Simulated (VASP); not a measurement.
# YAu (Pm-3m) in VASP: relaxation of the atoms with PBEsol

Aim: the relaxation of the atoms of YAu with PBEsol.

Program: VASP 6.6.1. These are calculated values, not measurements. Logs are shortened: lines on timing, memory, paths and dates and some standing lists are left out, and cuts for length are marked.

## Step 1: The cell of the first run

The structure is cubic, space group Pm-3m (No. 221). The conventional cell has a = 3.559 Å, b = 3.559 Å, c = 3.559 Å, α = 90.00°, β = 90.00°, γ = 90.00°. Within 4.1 Å of Y (site symmetry m-3m) lie 8 Au at 3.08 Å and 6 Y at 3.56 Å. Within 4.1 Å of Au (site symmetry m-3m) lie 8 Y at 3.08 Å and 6 Au at 3.56 Å.

## Step 2: Relaxation of the atoms, PBEsol

Contents of INCAR:

```
SYSTEM = YAu
ALGO = Normal
EDIFF = 1E-7
EDIFFG = -0.01
ENCUT = 520
GGA = PS
IBRION = 2
ISIF = 2
ISMEAR = -1
LASPH = .True.
LCHARG = .False.
LREAL = .False.
LWAVE = .False.
NELM = 60
NSW = 50
PREC = Accurate
SIGMA = 0.05
```

Contents of KPOINTS:

```
k-points
0
Gamma
  10 10 10
  0 0 0
```

Contents of POSCAR:

```
YAu
1.0
    3.5590000000      0.0000000000      0.0000000000
    0.0000000000      3.5590000000      0.0000000000
    0.0000000000      0.0000000000      3.5590000000
Y Au
1 1
Direct
    0.5000000000      0.5000000000      0.5000000000
    0.0000000000      0.0000000000      0.0000000000
```

Potentials or basis: VASP PAW PBE potentials, release 64 (Y_sv, Au).

On the command line:

```console
$ cat potpaw_PBE.64/Y_sv/POTCAR potpaw_PBE.64/Au/POTCAR > POTCAR
$ mpirun -np 1 vasp_std > vasp.out
```

OUTCAR:

```text
SYSTEM = YAu
   EDIFF = 1E-7
   EDIFFG = -0.01
   ENCUT = 520
   GGA = PS
   IBRION = 2
   ISIF = 2
   ISMEAR = -1
   LASPH = .True.
   LREAL = .False.
   NELM = 60
   NSW = 50
   PREC = Accurate

 ion  position               nearest neighbor table
   1  0.500  0.500  0.500-   2 3.08   2 3.08   2 3.08   2 3.08   2 3.08   2 3.08   2 3.08   2 3.08

   2  0.000  0.000  0.000-   1 3.08   1 3.08   1 3.08   1 3.08   1 3.08   1 3.08   1 3.08   1 3.08

  LATTYP: Found a simple cubic cell.
 ALAT       =     3.5590000000

  Lattice vectors:

 A1 = (   3.5590000000,   0.0000000000,   0.0000000000)
 A2 = (   0.0000000000,   3.5590000000,   0.0000000000)
 A3 = (   0.0000000000,   0.0000000000,   3.5590000000)

Analysis of symmetry for initial positions (statically):
=====================================================================
 Subroutine PRICEL returns:
 Original cell was already a primitive cell.

 Routine SETGRP: Setting up the symmetry group for a
 simple cubic supercell.

 Subroutine GETGRP returns: Found 48 space group operations
 (whereof 48 operations were pure point group operations)
 out of a pool of 48 trial point group operations.

The static configuration has the point symmetry O_h .

Analysis of symmetry for dynamics (positions and initial velocities):
=====================================================================
 Subroutine PRICEL returns:
 Original cell was already a primitive cell.

 Routine SETGRP: Setting up the symmetry group for a
 simple cubic supercell.

 Subroutine GETGRP returns: Found 48 space group operations
 (whereof 48 operations were pure point group operations)
 out of a pool of 48 trial point group operations.

The dynamic configuration has the point symmetry O_h .

 Subroutine INISYM returns: Found 48 space group operations
 (whereof 48 operations are pure point group operations),
 and found     1 'primitive' translations

----------------------------------------------------------------------------------------

                                     Primitive cell

  volume of cell :      45.0800

  direct lattice vectors                    reciprocal lattice vectors
     3.559000000  0.000000000  0.000000000     0.280977803  0.000000000  0.000000000
     0.000000000  3.559000000  0.000000000     0.000000000  0.280977803  0.000000000
     0.000000000  0.000000000  3.559000000     0.000000000  0.000000000  0.280977803

  length of vectors
     3.559000000  3.559000000  3.559000000     0.280977803  0.280977803  0.280977803

  position of ions in fractional coordinates (direct lattice)
     0.500000000  0.500000000  0.500000000
     0.000000000  0.000000000  0.000000000

  ion indices of the primitive-cell ions
   primitive index   ion index
                 1           1
                 2           2

----------------------------------------------------------------------------------------

 KPOINTS: k-points

Automatic generation of k-mesh.
 Grid dimensions read from file:
 generate k-points for:   10   10   10

 Generating k-lattice:

  Cartesian coordinates                     Fractional coordinates (reciprocal lattice)
     0.028097780  0.000000000  0.000000000     0.100000000  0.000000000  0.000000000
     0.000000000  0.028097780  0.000000000     0.000000000  0.100000000  0.000000000
     0.000000000  0.000000000  0.028097780     0.000000000  0.000000000  0.100000000

  Length of vectors
     0.028097780  0.028097780  0.028097780

  Shift w.r.t. Gamma in fractional coordinates (k-lattice)
     0.000000000  0.000000000  0.000000000

 Subroutine IBZKPT returns following result:
 ===========================================

 Found     56 irreducible k-points:

 Following reciprocal coordinates:
            Coordinates               Weight
  0.000000  0.000000  0.000000      1.000000
  0.100000  0.000000  0.000000      6.000000
  0.200000  0.000000  0.000000      6.000000
  0.300000  0.000000  0.000000      6.000000
  0.400000  0.000000  0.000000      6.000000
  0.500000  0.000000  0.000000      3.000000
[... 16 lines left out ...]
  0.200000  0.100000  0.100000     24.000000
  0.300000  0.100000  0.100000     24.000000
 [... further k-points ...]
   k-points           NKPTS =     56   k-points in BZ     NKDIM =     56   number of bands    NBANDS=     15
   number of dos      NEDOS =    301   number of ions     NIONS =      2
   total plane-waves  NPLWV =  21952
   dimension x,y,z NGX =    28 NGY =   28 NGZ =   28
   dimension x,y,z NGXF=    56 NGYF=   56 NGZF=   56
   ions per type =               1   1
   NGX,Y,Z   is equivalent  to a cutoff of  13.08, 13.08, 13.08 a.u.
   NGXF,Y,Z  is equivalent  to a cutoff of  26.16, 26.16, 26.16 a.u.
 SYSTEM =  YAu
   PREC   = accura    normal or accurate (medium, high low for compatibility)
   ISTART =      0    job   : 0-new  1-cont  2-samecut
   ICHARG =      2    charge: 1-file 2-atom 10-const
   ISPIN  =      1    spin polarized calculation?
   LNONCOLLINEAR =      F non collinear calculations
   LSORBIT =      F    spin-orbit coupling
   LASPH  =      T    aspherical Exc in radial PAW
   ENCUT  =  520.0 eV  38.22 Ry    6.18 a.u.   6.62  6.62  6.62*2*pi/ulx,y,z
   NELM   =     60;   NELMIN=  2; NELMDL= -5     # of ELM steps
   EDIFF  = 0.1E-06   stopping-criterion for ELM
   LREAL  =      F    real-space projection
   EDIFFG = -.1E-01   stopping-criterion for IOM
   NSW    =     50    number of steps for IOM
   IBRION =      2    ionic relax: 0-MD 1-quasi-New 2-CG
   NFREE  =      1    steps in history (QN), initial steepest desc. (CG)
   ISIF   =      2    stress and relaxation
   ISYM   =      2    0-nonsym 1-usesym 2-fastsym
   POTIM  = 0.5000    time-step for ionic-motion
   TEBEG  =    0.0;   TEEND  =   0.0 temperature during run
   PSTRESS=    0.0 pullay stress
   NELECT =      22.0000    total number of electrons
   NUPDOWN=      -1.0000    fix difference up-down
   EMIN   =  10.00;   EMAX   =-10.00  energy-range for DOS
   EFERMI =   0.00;   METHOD = LEGACY
   ISMEAR =    -1;   SIGMA  =   0.05  broadening in eV -4-tet -1-fermi 0-gaus
   EFERMI_NEDOS =   21; number of points for ismear=-14 and -15
   IALGO  =     38    algorithm
   IMIX   =      4    mixing-type and parameters
     AMIX     =   0.40;   BMIX     =  1.00
     AMIX_MAG =   1.60;   BMIX_MAG =  1.00
  volume/ion in A,a.u.               =      22.54       152.11
  Fermi-wavevector in a.u.,A,eV,Ry     =   1.288905  2.435678 22.603050  1.661277
  Thomas-Fermi vector in A             =   2.420831
   LORBIT       =      0    0 simple, 1 ext, 2 COOP (PROOUT), +10 PAW based schemes
   GGA     = PS    functional components
   LHFCALC =     F    Hartree Fock is set to
   AEXX    =    0.0000 exact exchange contribution
   IVDW    =     0    specifies the selected vdW correction
   LEPSILON=     F    determine dielectric tensor
   LRPA    =     F    only Hartree local field effects (RPA)
 conjugate gradient relaxation of ions
 non-spin polarized calculation
  energy-cutoff  :      520.00
  volume of cell :       45.08
 maximum number of plane-waves:      1233
 NGX is ok and might be reduce to    28
   NGX = 13   NGY = 13   NGZ = 13

 number of electron      22.0000001 magnetization

 Free energy of the ion-electron system (eV)
  ---------------------------------------------------
  ext. energy  EPLUGINS =         0.00000000
  ---------------------------------------------------
  free energy    TOTEN  =       -12.48888982 eV

  energy without entropy =      -12.48203077  energy(sigma->0) =      -12.48546030

 E-fermi :   6.1938     XC(G=0): -11.2175

 val. band max:        6.1804438727   @ k =   0.5000   0.0000   0.0000
 cond. band min:       6.2338483217   @ k =   0.3000   0.3000   0.3000
 fundamental gap:      0.0534044491
 Fermi energy:         6.1937696226

 k-point     1 :       0.0000    0.0000    0.0000
  band No.  band energies     occupation
      1     -36.7174      2.00000
      2     -16.5825      2.00000
      3     -16.5825      2.00000
      4     -16.5825      2.00000
      5      -1.4113      2.00000
      6       0.5286      2.00000
      7       0.5286      2.00000
      8       1.7694      2.00000
      9       1.7694      2.00000
     10       1.7694      2.00000
     11       7.1084      0.00000
     12       7.1084      0.00000
     13      10.7072      0.00000
     14      10.7072      0.00000
     15      10.7072      0.00000

 k-point     2 :       0.1000    0.0000    0.0000
  band No.  band energies     occupation
      1     -36.7149      2.00000
      2     -16.6193      2.00000
      3     -16.5803      2.00000
      4     -16.5803      2.00000
      5      -1.2451      2.00000
      6       0.5671      2.00000
      7       0.6148      2.00000
      8       1.7523      2.00000
      9       1.7523      2.00000
     10       1.7844      2.00000
     11       7.0237      0.00000
     12       7.1049      0.00000
     13       9.9388      0.00000
     14       9.9388      0.00000
     15      10.6546      0.00000

 k-point     3 :       0.2000    0.0000    0.0000
  band No.  band energies     occupation
      1     -36.7084      2.00000
      2     -16.7140      2.00000
      3     -16.5744      2.00000
      4     -16.5744      2.00000
      5      -0.7719      2.00000
      6       0.6720      2.00000
      7       0.8561      2.00000
      8       1.7089      2.00000
      9       1.7089      2.00000
     10       1.8242      2.00000
     11       6.7987      0.00001
     12       6.8354      0.00001
     13       8.9712      0.00000
     14       8.9712      0.00000
     15      10.4158      0.00000
[... 343 lines left out ...]
 k-point    23 :       0.2000    0.1000    0.1000
  band No.  band energies     occupation
      1     -36.7036      2.00000
      2     -16.7070      2.00000
      3     -16.6083      2.00000
      4     -16.6038      2.00000
      5      -0.4972      2.00000
      6       0.7977      2.00000
      7       0.9456      2.00000
      8       1.6365      2.00000
      9       1.6492      2.00000
     10       1.8196      2.00000
     11       6.8686      0.00000
     12       6.9112      0.00000
     13       8.1484      0.00000
     14       8.8254      0.00000
     15       9.9292      0.00000

 k-point    24 :       0.3000    0.1000    0.1000
  band No.  band energies     occupation
      1     -36.6957      2.00000
      2     -16.8183      2.00000
      3     -16.5982      2.00000
      4     -16.5962      2.00000
      5       0.1013      2.00000
      6       0.9132      2.00000
      7       1.2659      2.00000
      8       1.5922      2.00000
      9       1.6435      2.00000
     10       1.8141      2.00000
     11       5.9218      1.99136
     12       6.7423      0.00003
     13       8.0458      0.00000
     14       8.1207      0.00000
     15      10.0297      0.00000

 [... further k-points ...]

------------------------ aborting loop because EDIFF is reached ----------------------------------------

  FORCE on cell =-STRESS in cart. coord.  units (eV):
  Direction    XX          YY          ZZ          XY          YZ          ZX
  --------------------------------------------------------------------------------------
  -------------------------------------------------------------------------------------
  Total       -0.2158170     -0.2158170     -0.2158170      0.0000000      0.0000000      0.0000000
  in kB       -7.6702983     -7.6702983     -7.6702983      0.0000000      0.0000000      0.0000000
  external PRESSURE =      -7.6702983 kB  Pullay stress =       0.0000000 kB

 VOLUME and BASIS-vectors are now :
 -----------------------------------------------------------------------------
  energy-cutoff  :      520.00
  volume of cell :       45.08
      direct lattice vectors                 reciprocal lattice vectors
     3.559000000  0.000000000  0.000000000     0.280977803  0.000000000  0.000000000
     0.000000000  3.559000000  0.000000000     0.000000000  0.280977803  0.000000000
     0.000000000  0.000000000  3.559000000     0.000000000  0.000000000  0.280977803

 POSITION                                       TOTAL-FORCE (eV/Angst)
 -----------------------------------------------------------------------------------
      1.77950      1.77950      1.77950         0.000000      0.000000      0.000000
      0.00000      0.00000      0.00000         0.000000      0.000000      0.000000
 -----------------------------------------------------------------------------------
    total drift:                                0.000000      0.000000      0.000000

  FREE ENERGIE OF THE ION-ELECTRON SYSTEM (eV)
  ---------------------------------------------------
  free  energy   TOTEN  =       -12.4888898232 eV

  energy  without entropy=      -12.4820307699  energy(sigma->0) =      -12.48546030

 reached required accuracy - stopping structural energy minimisation
```

Wall time 28 s (1 thread of AMD EPYC 7R13 (Zen 3), shared host); peak memory 0.17 GiB.

Results:

```yaml
Free_energy: -12.4889 eV
Pressure_after_relaxing: -0.8 GPa
Band_gap_on_the_k_mesh: zero (bands 11 and 12 overlap by 2.68 eV)
```

Final structure:
```yaml
crystal:
  lattice:
    - [3.55900, 0.00000, 0.00000]
    - [0.00000, 3.55900, 0.00000]
    - [0.00000, 0.00000, 3.55900]
  atoms:
    - { symbol: Y, position: [0.50000, 0.50000, 0.50000] }
    - { symbol: Au, position: [0.00000, 0.00000, 0.00000] }
```

Caveat: the relaxation stopped at its first step, so nothing moved; the PAW data sets were made with another functional, which shifts forces and pressure a little; spin-orbit coupling is left out, which moves the levels of the heavy elements.

The gap in the log of VASP goes by the Fermi energy; the results here count the filled bands.